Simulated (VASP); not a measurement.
# SrCd (Pm-3m) in VASP: notebook

The runs below take SrCd through single point, relaxation of cell and atoms, with PBEsol.

Everything below comes from runs of VASP 6.6.1. Logs are shortened: lines on timing, memory, paths and dates and some standing lists are left out, and cuts for length are marked.

### Step 1. The cell of the first run

It takes space group Pm-3m (No. 221, cubic). The conventional cell has a = 3.380 Å, b = 3.380 Å, c = 3.380 Å, α = 90.00°, β = 90.00°, γ = 90.00°. Sr (site symmetry m-3m) has 8 Cd at 2.93 Å and 6 Sr at 3.38 Å within 3.9 Å. Within 3.9 Å of Cd (site symmetry m-3m) lie 8 Sr at 2.93 Å and 6 Cd at 3.38 Å.

### Step 2. Single point, PBEsol

INCAR reads:

```
PREC = Accurate ; ENCUT = 520
EDIFF = 1E-7 ; ISMEAR = 0
SIGMA = 0.1 ; LREAL = False
LASPH = True ; NELM = 100
ALGO = Normal ; ISIF = 2
LWAVE = False ; LCHARG = False
GGA = PS ; NBANDS = 18
```

KPOINTS reads:

```
regular mesh
0
Gamma
  12 12 12
```

POSCAR reads:

```
SrCd
1.0
    3.3799337779      0.0000000000      0.0000000000
    0.0000000000      3.3799337779      0.0000000000
    0.0000000000      0.0000000000      3.3799337779
Sr Cd
1 1
Direct
    0.5000000000      0.5000000000      0.5000000000
    0.0000000000      0.0000000000      0.0000000000
```

Potentials or basis: VASP PAW PBE potentials, release 64 (Sr_sv, Cd).

Launch:

```
> cat potpaw_PBE.64/Sr_sv/POTCAR potpaw_PBE.64/Cd/POTCAR > POTCAR
> mpirun -np 1 vasp_std > vasp.out
```

OUTCAR:

```text
PREC = Accurate
   ENCUT = 520
   EDIFF = 1E-7
   ISMEAR = 0
   LREAL = False
   LASPH = True
   NELM = 100
   ISIF = 2
   GGA = PS

 ion  position               nearest neighbor table
   1  0.500  0.500  0.500-   2 2.93   2 2.93   2 2.93   2 2.93   2 2.93   2 2.93   2 2.93   2 2.93

   2  0.000  0.000  0.000-   1 2.93   1 2.93   1 2.93   1 2.93   1 2.93   1 2.93   1 2.93   1 2.93

  LATTYP: Found a simple cubic cell.
 ALAT       =     3.3799337779

  Lattice vectors:

 A1 = (   3.3799337779,   0.0000000000,   0.0000000000)
 A2 = (   0.0000000000,   3.3799337779,   0.0000000000)
 A3 = (   0.0000000000,   0.0000000000,   3.3799337779)

Analysis of symmetry for initial positions (statically):
=====================================================================
 Subroutine PRICEL returns:
 Original cell was already a primitive cell.

 Routine SETGRP: Setting up the symmetry group for a
 simple cubic supercell.

 Subroutine GETGRP returns: Found 48 space group operations
 (whereof 48 operations were pure point group operations)
 out of a pool of 48 trial point group operations.

The static configuration has the point symmetry O_h .

Analysis of symmetry for dynamics (positions and initial velocities):
=====================================================================
 Subroutine PRICEL returns:
 Original cell was already a primitive cell.

 Routine SETGRP: Setting up the symmetry group for a
 simple cubic supercell.

 Subroutine GETGRP returns: Found 48 space group operations
 (whereof 48 operations were pure point group operations)
 out of a pool of 48 trial point group operations.

The dynamic configuration has the point symmetry O_h .

 Subroutine INISYM returns: Found 48 space group operations
 (whereof 48 operations are pure point group operations),
 and found     1 'primitive' translations

----------------------------------------------------------------------------------------

                                     Primitive cell

  volume of cell :      38.6122

  direct lattice vectors                    reciprocal lattice vectors
     3.379933778  0.000000000  0.000000000     0.295863785  0.000000000  0.000000000
     0.000000000  3.379933778  0.000000000     0.000000000  0.295863785  0.000000000
     0.000000000  0.000000000  3.379933778     0.000000000  0.000000000  0.295863785

  length of vectors
     3.379933778  3.379933778  3.379933778     0.295863785  0.295863785  0.295863785

  position of ions in fractional coordinates (direct lattice)
     0.500000000  0.500000000  0.500000000
     0.000000000  0.000000000  0.000000000

  ion indices of the primitive-cell ions
   primitive index   ion index
                 1           1
                 2           2

----------------------------------------------------------------------------------------

 KPOINTS: regular mesh

Automatic generation of k-mesh.
 Grid dimensions read from file:
 generate k-points for:   12   12   12

 Generating k-lattice:

  Cartesian coordinates                     Fractional coordinates (reciprocal lattice)
     0.024655315  0.000000000  0.000000000     0.083333333  0.000000000  0.000000000
     0.000000000  0.024655315  0.000000000     0.000000000  0.083333333  0.000000000
     0.000000000  0.000000000  0.024655315     0.000000000  0.000000000  0.083333333

  Length of vectors
     0.024655315  0.024655315  0.024655315

  Shift w.r.t. Gamma in fractional coordinates (k-lattice)
     0.000000000  0.000000000  0.000000000

 Subroutine IBZKPT returns following result:
 ===========================================

 Found     84 irreducible k-points:

 Following reciprocal coordinates:
            Coordinates               Weight
  0.000000  0.000000  0.000000      1.000000
  0.083333  0.000000  0.000000      6.000000
  0.166667  0.000000  0.000000      6.000000
  0.250000  0.000000  0.000000      6.000000
  0.333333  0.000000  0.000000      6.000000
  0.416667  0.000000  0.000000      6.000000
[... 16 lines left out ...]
  0.333333  0.333333  0.000000     12.000000
  0.416667  0.333333  0.000000     24.000000
 [... further k-points ...]
   k-points           NKPTS =     84   k-points in BZ     NKDIM =     84   number of bands    NBANDS=     18
   number of dos      NEDOS =    301   number of ions     NIONS =      2
   total plane-waves  NPLWV =  21952
   dimension x,y,z NGX =    28 NGY =   28 NGZ =   28
   dimension x,y,z NGXF=    56 NGYF=   56 NGZF=   56
   ions per type =               1   1
   NGX,Y,Z   is equivalent  to a cutoff of  13.77, 13.77, 13.77 a.u.
   NGXF,Y,Z  is equivalent  to a cutoff of  27.54, 27.54, 27.54 a.u.
 SYSTEM =  unknown system
   PREC   = accura    normal or accurate (medium, high low for compatibility)
   ISTART =      0    job   : 0-new  1-cont  2-samecut
   ICHARG =      2    charge: 1-file 2-atom 10-const
   ISPIN  =      1    spin polarized calculation?
   LNONCOLLINEAR =      F non collinear calculations
   LSORBIT =      F    spin-orbit coupling
   LASPH  =      T    aspherical Exc in radial PAW
   ENCUT  =  520.0 eV  38.22 Ry    6.18 a.u.   6.28  6.28  6.28*2*pi/ulx,y,z
   NELM   =    100;   NELMIN=  2; NELMDL= -5     # of ELM steps
   EDIFF  = 0.1E-06   stopping-criterion for ELM
   LREAL  =      F    real-space projection
   EDIFFG = 0.1E-05   stopping-criterion for IOM
   NSW    =      0    number of steps for IOM
   IBRION =     -1    ionic relax: 0-MD 1-quasi-New 2-CG
   NFREE  =      0    steps in history (QN), initial steepest desc. (CG)
   ISIF   =      2    stress and relaxation
   ISYM   =      2    0-nonsym 1-usesym 2-fastsym
   POTIM  = 0.5000    time-step for ionic-motion
   TEBEG  =    0.0;   TEEND  =   0.0 temperature during run
   PSTRESS=    0.0 pullay stress
   NELECT =      22.0000    total number of electrons
   NUPDOWN=      -1.0000    fix difference up-down
   EMIN   =  10.00;   EMAX   =-10.00  energy-range for DOS
   EFERMI =   0.00;   METHOD = LEGACY
   ISMEAR =     0;   SIGMA  =   0.10  broadening in eV -4-tet -1-fermi 0-gaus
   EFERMI_NEDOS =   21; number of points for ismear=-14 and -15
   IALGO  =     38    algorithm
   IMIX   =      4    mixing-type and parameters
     AMIX     =   0.40;   BMIX     =  1.00
     AMIX_MAG =   1.60;   BMIX_MAG =  1.00
  volume/ion in A,a.u.               =      19.31       130.28
  Fermi-wavevector in a.u.,A,eV,Ry     =   1.357191  2.564718 25.061476  1.841967
  Thomas-Fermi vector in A             =   2.484130
   LORBIT       =      0    0 simple, 1 ext, 2 COOP (PROOUT), +10 PAW based schemes
   GGA     = PS    functional components
   LHFCALC =     F    Hartree Fock is set to
   AEXX    =    0.0000 exact exchange contribution
   IVDW    =     0    specifies the selected vdW correction
   LEPSILON=     F    determine dielectric tensor
   LRPA    =     F    only Hartree local field effects (RPA)
 non-spin polarized calculation
 Gauss-broadening in eV      SIGMA  =   0.10
  energy-cutoff  :      520.00
  volume of cell :       38.61
 maximum number of plane-waves:      1064
 NGX is ok and might be reduce to    28
   NGX = 13   NGY = 13   NGZ = 13

 number of electron      21.9999993 magnetization

 Free energy of the ion-electron system (eV)
  ---------------------------------------------------
  ext. energy  EPLUGINS =         0.00000000
  ---------------------------------------------------
  free energy    TOTEN  =        -1.68963441 eV

  energy without entropy =       -1.68630931  energy(sigma->0) =       -1.68797186

 E-fermi :   5.2621     XC(G=0): -11.6819

 val. band max:        5.2575700073   @ k =   0.2500   0.2500   0.0000
 cond. band min:       5.2887877944   @ k =   0.5000   0.3333   0.1667
 fundamental gap:      0.0312177871
 Fermi energy:         5.2620634182

 k-point     1 :       0.0000    0.0000    0.0000
  band No.  band energies     occupation
      1     -29.8384      2.00000
      2     -11.6473      2.00000
      3     -11.6473      2.00000
      4     -11.6473      2.00000
      5      -4.7352      2.00000
      6      -4.7352      2.00000
[... 10 lines left out ...]
     17      12.4845      0.00000
     18      12.4845      0.00000

 k-point     2 :       0.0833    0.0000    0.0000
  band No.  band energies     occupation
      1     -29.8311      2.00000
      2     -11.7442      2.00000
      3     -11.6444      2.00000
      4     -11.6444      2.00000
      5      -4.7254      2.00000
      6      -4.6867      2.00000
[... 10 lines left out ...]
     17      13.3629      0.00000
     18      13.3629      0.00000

 k-point     3 :       0.1667    0.0000    0.0000
  band No.  band energies     occupation
      1     -29.8110      2.00000
      2     -11.9968      2.00000
      3     -11.6364      2.00000
      4     -11.6364      2.00000
      5      -4.6984      2.00000
      6      -4.5547      2.00000
[... 10 lines left out ...]
     17      14.5364      0.00000
     18      14.5364      0.00000

 k-point     4 :       0.2500    0.0000    0.0000
  band No.  band energies     occupation
      1     -29.7834      2.00000
      2     -12.3174      2.00000
      3     -11.6255      2.00000
      4     -11.6255      2.00000
      5      -4.6612      2.00000
      6      -4.3747      2.00000
[... 375 lines left out ...]
      4     -11.5146      2.00000
      5      -4.4826      2.00000
      6      -4.3331      2.00000
[... 10 lines left out ...]
     17      15.8431      0.00000
     18      16.0086      0.00000

 k-point    23 :       0.3333    0.3333    0.0000
  band No.  band energies     occupation
      1     -29.6820      2.00000
      2     -12.4664      2.00000
      3     -12.3665      2.00000
      4     -11.5058      2.00000
      5      -4.4824      2.00000
      6      -4.3699      2.00000
[... 10 lines left out ...]
     17      14.5469      0.00000
     18      16.6878      0.00000

 k-point    24 :       0.4167    0.3333    0.0000
  band No.  band energies     occupation
      1     -29.6638      2.00000
      2     -12.5972      2.00000
      3     -12.3629      2.00000
      4     -11.4785      2.00000
      5      -4.4816      2.00000
      6      -4.4269      2.00000
[... 10 lines left out ...]
     17      15.0137      0.00000
     18      16.2555      0.00000

 [... further k-points ...]
[... 5 lines left out ...]
  --------------------------------------------------------------------------------------
  -------------------------------------------------------------------------------------
  Total        9.8326528      9.8326528      9.8326528     -0.0000000     -0.0000000      0.0000000
  in kB      407.9967575    407.9967575    407.9967575     -0.0000000     -0.0000000      0.0000000
  external PRESSURE =     407.9967575 kB  Pullay stress =       0.0000000 kB

 VOLUME and BASIS-vectors are now :
 -----------------------------------------------------------------------------
  energy-cutoff  :      520.00
  volume of cell :       38.61
      direct lattice vectors                 reciprocal lattice vectors
     3.379933778  0.000000000  0.000000000     0.295863785  0.000000000  0.000000000
     0.000000000  3.379933778  0.000000000     0.000000000  0.295863785  0.000000000
     0.000000000  0.000000000  3.379933778     0.000000000  0.000000000  0.295863785

 POSITION                                       TOTAL-FORCE (eV/Angst)
 -----------------------------------------------------------------------------------
      1.68997      1.68997      1.68997         0.000000      0.000000      0.000000
      0.00000      0.00000      0.00000         0.000000      0.000000      0.000000
 -----------------------------------------------------------------------------------
    total drift:                               -0.000000      0.000000      0.000000

  FREE ENERGIE OF THE ION-ELECTRON SYSTEM (eV)
  ---------------------------------------------------
  free  energy   TOTEN  =        -1.6896344108 eV

  energy  without entropy=       -1.6863093064  energy(sigma->0) =       -1.68797186
```

Run time: 29 s. Hardware: 1 thread of Intel Xeon Platinum 8488C (Sapphire Rapids), shared host; peak memory 0.2 GiB.

Results:

```yaml
Free_energy: -1.6896 eV
Pressure: 40.8 GPa
Band_gap_on_the_k_mesh: zero (bands 11 and 12 overlap by 3.38 eV)
```

Levels at points of the mesh, in eV from the Fermi level:
| k point | band 7 | band 8 | band 9 | band 10 | band 11 | band 12 | band 13 | band 14 | band 15 | band 16 |
| --- | --- | --- | --- | --- | --- | --- | --- | --- | --- | --- |
| (0.00, 0.00, 0.00) | -9.35 | -9.35 | -9.35 | -7.54 | 0.99 | 0.99 | 6.39 | 6.39 | 6.39 | 7.22 |
| (0.50, 0.00, 0.00) | -9.31 | -9.29 | -9.28 | -3.30 | -3.22 | 1.03 | 2.33 | 2.33 | 7.03 | 9.02 |
| (0.50, 0.50, 0.00) | -9.60 | -9.60 | -8.97 | -4.12 | 0.79 | 0.79 | 1.70 | 5.05 | 5.05 | 9.17 |
| (0.50, 0.50, 0.50) | -9.31 | -8.96 | -8.96 | -2.28 | -2.28 | -2.28 | 0.65 | 8.37 | 8.37 | 8.37 |

Caveat: the cell stands under pressure; the PAW data sets were made with another functional, which shifts forces and pressure a little.

(Continued in part 2 of 2.)

The gap in the log of VASP goes by the Fermi energy; the results here count the filled bands.